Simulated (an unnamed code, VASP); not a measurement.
# SiO2 (Quartz): VASP beside the unnamed code

One calculation is typed for both programs; each brings its own data sets. How far apart do they land? The structure shown comes from an earlier run, which isn't shown and may have moved the atoms alone.

Method: plane waves, with VASP 6.6.1 beside it; PBEsol, in the unnamed code.

## 1. The structure

It takes space group P3_121 (No. 152, trigonal). The conventional cell has a = 4.948 Å, b = 4.948 Å, c = 5.441 Å, α = 90.00°, β = 90.00°, γ = 120.00°. Nearest to Si lie 4 O at 1.62 Å. Nearest to O lie 2 Si at 1.62 Å. Farther neighbours and most contacts between anions are not listed.

## 2. The unnamed code: elastic constants, PBEsol

The unnamed code runs on its default PAW (the set named soft_2) files.

Elastic constants are differences of stresses under small strains, so they test the stress and the mesh.

File input.yaml:

```yaml
crystal:
  lattice:
    - [4.9475610953, 0.0, 0.0]
    - [-2.4737805477, 4.2847135953, 0.0]
    - [0.0, 0.0, 5.440810779]
  atoms:
    - { symbol: Si, position: [0.5296940295, 0.0, 0.3333333333] }
    - { symbol: Si, position: [0.0, 0.5296940295, 0.6666666667] }
    - { symbol: Si, position: [0.4703059705, 0.4703059705, 0.0] }
    - { symbol: O, position: [0.1454922254, 0.4125117358, 0.8811967581] }
    - { symbol: O, position: [0.5874882642, 0.7329804896, 0.2145300914] }
    - { symbol: O, position: [0.2670195104, 0.8545077746, 0.5478634247] }
    - { symbol: O, position: [0.4125117358, 0.1454922254, 0.1188032419] }
    - { symbol: O, position: [0.7329804896, 0.5874882642, 0.7854699086] }
    - { symbol: O, position: [0.8545077746, 0.2670195104, 0.4521365753] }
kpoints:
  mp_grid: { grid: [6, 6, 4] }
hamiltonian:
  xc: pbesol
scf:
  occupations: { method: gaussian, width: 0.02 }
output:
  forces: true
  stress: true
  eigenvalues: true
elastic:
  mode: relaxed_ion
  stencil: two_point
```

Run with:

```sh
$ dft run input.yaml --threads 8 --pin off --max-ram 16384MiB --backend cpu --events-out ev --progress --plain --runs-dir out
```

Numbers of over 12 decimals in the logs are rounded to 6 here.

The program printed:

```text
Engine: dft, aarch64-unknown-linux-gnu
Pseudopotentials: kind: paw
Pseudopotential: Si, paw, valence charge 4, recommended cutoff 420 eV (normal), Si.paw
Pseudopotential: O, paw, valence charge 6, recommended cutoff 420 eV (normal), O.paw
Functional definition: PBEsol
  exchange = pbesol_x
  correlation = pbesol_c
Crystal: 9 atoms, lattice volume = 115.339 Å³
Basis set: ecut = 420 eV, 2221 PW (Γ), exchange–correlation on 72×72×80 points (8 copies of the dense FFT grid, shifted against one another)
Bands: 33, of which v1, the nominal top of the filled ones, is band 24 counted from 1 (23 counted from 0)
Symmetry: 6 space group operations
Space group: P3121 (ITA 152), of the structure as read, at distance tolerance 4.9e-5 Å
k-points: 24 of 144 (time reversal used)
Non-local potential: Si, projectors of the file, l = 0: 2, l = 1: 2, l = 2: 2
Non-local potential: O, projectors of the file, l = 0: 2, l = 1: 2, l = 2: 1
PAW form: soft (Blöchl's): semilocal exchange-correlation on the pseudo side does not see the compensation charge
PAW frozen core: Si, regenerated for the run's functional, and the local potential with it (the file was generated under x = pbe(κ = 0.804, μ = 0.219515), c = pbe(β = 0.066725))
PAW frozen core: O, regenerated for the run's functional, and the local potential with it (the file was generated under x = pbe(κ = 0.804, μ = 0.219515), c = pbe(β = 0.066725))
PAW one-centre angular grid: Si, 110 points (default); XC on 64 Gauss nodes
PAW one-centre angular grid: O, 110 points (default); XC on 64 Gauss nodes
Initial density: superposition of atomic densities (neutral atoms: chi_scale 0, normalization atom), corrected by the library's trained network
Initial wavefunctions: pseudopotential atomic-orbital guess
Functional: x = pbesol(κ = 0.804, μ = 0.123457), c = pbesol(β = 0.046)
SCF iter   1: F=—  HF=-5239.876759 eV  |F-HF|=—  |Δ(HF+E_count)|=         —  Δρ=1.20e-2  dr2=1.27e-1  ethr=1.77e-3  ⟨swp⟩=7.2  Hψ=4157  notcnv=0  defer=2
preconditioner: auto → Resta (q_TF=auto, 2.357 Å⁻¹)  ε∞=3.1  [insulator: Δε(μ)=5.610 eV  Ē_g=16.601 eV  σ=0.020 eV  W_gap=1.00  n_scr=22 (ndim 8)  ℏωp=24.0 eV  f_vac=0.117  D(μ)=0.00/eV (n_scr^D=0)  ε∞_Penn≈3.1]
SCF iter   2: F=—  HF=-5239.841089 eV  |F-HF|=—  |Δ(HF+E_count)|=   3.57e-2  Δρ=1.56e-3  dr2=1.09e-3  ethr=2.64e-4  ⟨swp⟩=2.2  Hψ=1536  notcnv=0  defer=63
SCF iter   3: F=—  HF=-5239.841541 eV  |F-HF|=—  |Δ(HF+E_count)|=   4.52e-4  Δρ=7.67e-4  dr2=4.32e-4  ethr=2.27e-6  ⟨swp⟩=2.4  Hψ=1331  notcnv=0  defer=63
SCF iter   4: F=—  HF=-5239.841786 eV  |F-HF|=—  |Δ(HF+E_count)|=   2.45e-4  Δρ=2.21e-4  dr2=4.61e-5  ethr=9.00e-7  ⟨swp⟩=2.5  Hψ=1070  notcnv=0  defer=63
SCF iter   5: F=—  HF=-5239.841818 eV  |F-HF|=—  |Δ(HF+E_count)|=   3.21e-5  Δρ=3.31e-5  dr2=1.90e-6  ethr=9.60e-8  ⟨swp⟩=3.0  Hψ=1446  notcnv=0  defer=63
SCF iter   6: F=—  HF=-5239.841819 eV  |F-HF|=—  |Δ(HF+E_count)|=   6.29e-7  Δρ=3.94e-6  dr2=2.56e-8  ethr=3.96e-9  ⟨swp⟩=2.0  Hψ=1204  notcnv=0  defer=63
SCF iter   7: F=—  HF=-5239.841819 eV  |F-HF|=—  |Δ(HF+E_count)|=   8.55e-8  Δρ=1.16e-6  dr2=1.29e-9  ethr=5.34e-11  ⟨swp⟩=2.0  Hψ=1305  notcnv=0  defer=63
SCF iter   8: F=—  HF=-5239.841819 eV  |F-HF|=—  |Δ(HF+E_count)|=   3.46e-9  Δρ=1.63e-7  dr2=2.50e-11  ethr=2.68e-12  ⟨swp⟩=2.0  Hψ=1244  notcnv=0  defer=63
SCF iter   9: F=—  HF=-5239.841819 eV  |F-HF|=—  |Δ(HF+E_count)|=  6.28e-11  Δρ=3.32e-8  dr2=1.03e-12  ethr=5.22e-14 (applied; sched 1.00e-12)  ⟨swp⟩=2.0  Hψ=1218  notcnv=0  defer=63
SCF iter  10: F=-5239.841819 eV  HF=-5239.841819 eV  |F-HF|=0.00e0  |Δ(HF+E_count)|=  3.64e-12  Δρ=5.13e-9  dr2=3.29e-14  ethr=1.00e-12  ⟨swp⟩=11.5  Hψ=3508  notcnv=0
SCF 1 converged in 10 iterations: F = -5239.841819 eV  dr2 = 3.29e-14
  greatest PAW one-centre occupation: 0.861 electrons in one spin orbital (limit 2), on the O atom at site 7 (counted from 0), in its partial waves of l = 0
relax step   1: F+E_penalty+E_count = -5239.84181892 eV  Δ(F+E_penalty+E_count) = +0.000e0 eV  max|allowed force component| = 9.588e-4 eV/Å  Δτ_max = 0.0000 Å  (10 SCF iters, accepted)
Initial density: handed on by an earlier stage of this run
Initial wavefunctions: pseudopotential atomic-orbital guess (no wavefunctions were taken with the density)
[...]
preconditioner: auto → Resta (q_TF=auto, 2.357 Å⁻¹)  ε∞=3.1  [insulator: Δε(μ)=5.722 eV  Ē_g=16.692 eV  σ=0.020 eV  W_gap=1.00  n_scr=22 (ndim 8)  ℏωp=24.0 eV  f_vac=0.110  D(μ)=0.00/eV (n_scr^D=0)  ε∞_Penn≈3.1]
[...]
SCF iter   7: F=-5239.841759 eV  HF=-5239.841759 eV  |F-HF|=1.82e-12  |Δ(HF+E_count)|=  3.64e-12  Δρ=2.72e-9  dr2=7.67e-15  ethr=1.00e-12  ⟨swp⟩=4.0  Hψ=4840  notcnv=0
SCF 44 converged in 7 iterations: F = -5239.841759 eV  dr2 = 7.67e-15
relax step   5: F+E_penalty+E_count = -5239.84175875 eV  Δ(F+E_penalty+E_count) = -1.326e-9 eV  max|allowed force component| = 7.943e-6 eV/Å  Δτ_max = 0.0000 Å  (7 SCF iters, accepted)
iter 1 solved again at ethr=1.00e-12 eV; its pass at ethr=3.10e-3 eV (dr2=3.57e-11 eV) is discarded
SCF iter   1: F=—  HF=-5239.841763 eV  |F-HF|=—  |Δ(HF+E_count)|=         —  Δρ=3.33e-7  dr2=4.67e-11  ethr=1.00e-12  ⟨swp⟩=3.1  Hψ=7111  notcnv=0
[...]
SCF iter   7: F=—  HF=-5239.841759 eV  |F-HF|=—  |Δ(HF+E_count)|=  2.73e-12  Δρ=1.73e-8  dr2=1.26e-13  ethr=9.76e-16 (applied; sched 1.00e-12)  ⟨swp⟩=2.8  Hψ=2369  notcnv=0  defer=1
SCF iter   8: F=-5239.841759 eV  HF=-5239.841759 eV  |F-HF|=0.00e0  |Δ(HF+E_count)|=  9.09e-13  Δρ=1.44e-8  dr2=8.72e-14  ethr=1.00e-12  ⟨swp⟩=3.1  Hψ=3983  notcnv=0
SCF 45 converged in 8 iterations: F = -5239.841759 eV  dr2 = 8.72e-14
SCF converged after 10 iterations
Free energy (F): -5239.841819 eV
Harris-Foulkes:  -5239.841819 eV  (|F-HF|=0.00e0)
Internal energy: -5239.841819 eV  (E = F + TS)
E sigma→0 (E₀):  -5239.841819 eV
Fermi energy:    5.139891 eV
--- Per-component energies (eV) ---
  E_band       = -215.421960
  E_kinetic    = 1202.299454
  E_local      = -2959.674207  (includes V_loc(G=0)·N_el)
  E_nonlocal   = 362.870626
  E_hartree    = 1057.164338
  E_xc         = -604.459126
  E_vxc        = -705.766136  (∫ρ·V_xc dr)
  E_paw        = -2417.625431  (= ΣΔE_a)
  E_vpaw       = -229.495957  (= ΣTr[D̂ρ^β])
  E_aug_tail   = 0.015585  (compensation charges beyond the density's cutoff)
  E_ewald      = -1880.739467
  E_core_change = 0.306409  (= ΣΔE_core)
  E_smearing   = -0.000000  (= −TS)
  E_closure    = 0.000000  (closes the sum)
  Σ components = -5239.841819   (vs F -5239.841819, Δ=0.00e0)
--- Forces (eV/Å), atoms counted from 1 ---
  atom   1  Si    -0.00002842    -0.00000000    -0.00000000
  atom   2  Si     0.00001421    -0.00002461    -0.00000000
  atom   3  Si     0.00001421     0.00002461     0.00000000
  atom   4  O      0.00000407     0.00000575     0.00001795
  atom   5  O     -0.00000701     0.00000065     0.00001795
  atom   6  O      0.00000294    -0.00000640     0.00001795
  atom   7  O      0.00000294     0.00000640    -0.00001795
  atom   8  O      0.00000407    -0.00000575    -0.00001795
  atom   9  O     -0.00000701    -0.00000065    -0.00001795
  max |Σ_I F_I| component: 3.76e-17 eV/Å
--- Stress (GPa, compression-positive) ---
        0.036816      -0.000000       0.000000
       -0.000000       0.036816       0.000000
        0.000000       0.000000       0.028155
  P = ⅓ Tr σ = 0.0339 GPa (0.339 kbar)
--- Band table (eV; the first three rows and the last of 24) ---
  k-point 0: bands = [... 20 lower, 1.2749, 1.5925, 1.9661, 1.9661, 8.0010, 11.3370, 11.3370, 11.7859, ... 5 higher]
  k-point 1: bands = [... 20 lower, 1.2010, 1.7432, 2.0565, 2.1806, 8.6001, 11.1946, 11.2335, 11.2943, ... 5 higher]
  k-point 2: bands = [... 20 lower, 1.0707, 2.0602, 2.0602, 2.1903, 9.9491, 9.9491, 11.0888, 11.7756, ... 5 higher]
  k-point 23: bands = [... 20 lower, 1.3528, 1.5209, 1.7046, 1.7046, 10.8981, 11.7958, 11.7958, 12.1005, ... 5 higher]
--- Elastic constants: 3 strain directions × 2 members + reference (group order 6) ---
  dense FFT box of the reference and of every strained cell: 36×36×40
  strains applied: 11, 33, 23; error gains: componentwise 1.00 (the most a stress slope's error grows in a printed constant), spectral 1.41 (1 for all six strains in a standard setting)
  reference relaxed by the batch: 5 steps; max|allowed force component| 9.59e-4 eV/Å at the deck's positions, 2.85e-5 at the last accepted step, 2.84e-5 by the solve of record
  largest displacement 2.3e-4 Å; the constants are those of the deck's cell at these positions:
  atoms:
    - { symbol: Si, position: [0.529681, 0, 0.333333] }
    - { symbol: Si, position: [0.0, 0.529681, 0.666667] }
    - { symbol: Si, position: [0.470319, 0.470319, 0] }
    - { symbol: O, position: [0.145523, 0.412504, 0.881169] }
    - { symbol: O, position: [0.587496, 0.733019, 0.214503] }
    - { symbol: O, position: [0.266981, 0.854477, 0.547836] }
    - { symbol: O, position: [0.412504, 0.145523, 0.118831] }
    - { symbol: O, position: [0.733019, 0.587496, 0.785497] }
    - { symbol: O, position: [0.854477, 0.266981, 0.452164] }
  C = ∂σ_k/∂η_j (tension-positive GPa; Voigt order 11 22 33 23 13 12):
        75.823      4.756      8.434     17.641     -0.000      0.000
         4.756     75.823      8.434    -17.641      0.000      0.000
         8.503      8.503     93.484     -0.000     -0.000     -0.000
        17.633    -17.633      0.000     53.303     -0.000      0.000
        -0.000      0.000      0.000     -0.000     53.303     17.633
        -0.000      0.000      0.000      0.000     17.641     35.533
  reference stress σ⁰ (GPa):     -0.037     -0.037     -0.028     -0.000     -0.000      0.000
  C* (energy form; C + prestress term) asymmetry max|C*_kj − C*_jk| = 7.778e-2 GPa — a small one proves nothing (zero by symmetry where the batch's group is 432, −43m or m−3m); a large one is finite-difference/SCF noise where every solve meets its electron count
  moduli (Voigt/Reuss/Hill, GPa): K = 32.06/31.62/31.84   G = 43.32/36.16/39.74   E = 84.20   ν = 0.059
  mechanically stable: yes (min eigenvalue of sym C = 24.67 GPa)
  strain η (Voigt 11):  stress-route row diagonal C_11 = 75.82 GPa, energy-path curvature d²(F+E_count+ΔE)/dδ²/Ω₀ = 76.93 GPa
         δ    σ_11 (GPa)             F (eV)   n_scf  n_hpsi   n_pw
    -2.000e-3      -0.1884       -5239.8415440       8   24945   2268   relax 6 steps, max|allowed force component| 2.21e-5 eV/Å
     2.000e-3       0.1149       -5239.8417857       8   28123   2274   relax 5 steps, max|allowed force component| 3.77e-5 eV/Å
  strain η (Voigt 33):  stress-route row diagonal C_33 = 93.48 GPa, energy-path curvature d²(F+E_count+ΔE)/dδ²/Ω₀ = 93.98 GPa
         δ    σ_33 (GPa)             F (eV)   n_scf  n_hpsi   n_pw
    -2.000e-3      -0.2159       -5239.8416281       6   11554   2268   relax 5 steps, max|allowed force component| 4.43e-5 eV/Å
     2.000e-3       0.1581       -5239.8418407       5   11017   2274   relax 5 steps, max|allowed force component| 2.68e-5 eV/Å
  strain η (Voigt 23):  stress-route row diagonal C_44 = 53.30 GPa, energy-path curvature d²(F+E_count+ΔE)/dδ²/Ω₀ = 53.56 GPa
         δ    σ_23 (GPa)             F (eV)   n_scf  n_hpsi   n_pw
    -2.000e-3      -0.1063       -5239.8417588       8   25092   2269   relax 7 steps, max|allowed force component| 7.21e-6 eV/Å
     2.000e-3       0.1069       -5239.8417587       8   24905   2269   relax 5 steps, max|allowed force component| 7.94e-6 eV/Å
```

It took 2.5 min on 8 threads of Arm Neoverse N1, shared host; peak memory 0.59 GiB.

In the SCF lines HF is the Harris–Foulkes energy and dr2 the Hartree energy of the density residual, in eV; the loop may stop once dr2 is under the threshold and the program's other checks hold. Hψ counts applications of the Hamiltonian.

(Continued in part 2 of 2.)

[Lines on the potential files, build, host, timing and source positions are cut from VASP's logs without a mark.]

[Logs are printed without paths, hosts, clocks, repeated set-up lines and the standing remarks that a program may print on its own settings, such as how far it seeks lower states.]

[Hosts, paths, dates, database ids (printed as entryN), source tags and the programs' standing remarks are cut or masked in the printed files.]

[VASP runs that did not converge can be left out without a line of their own.]
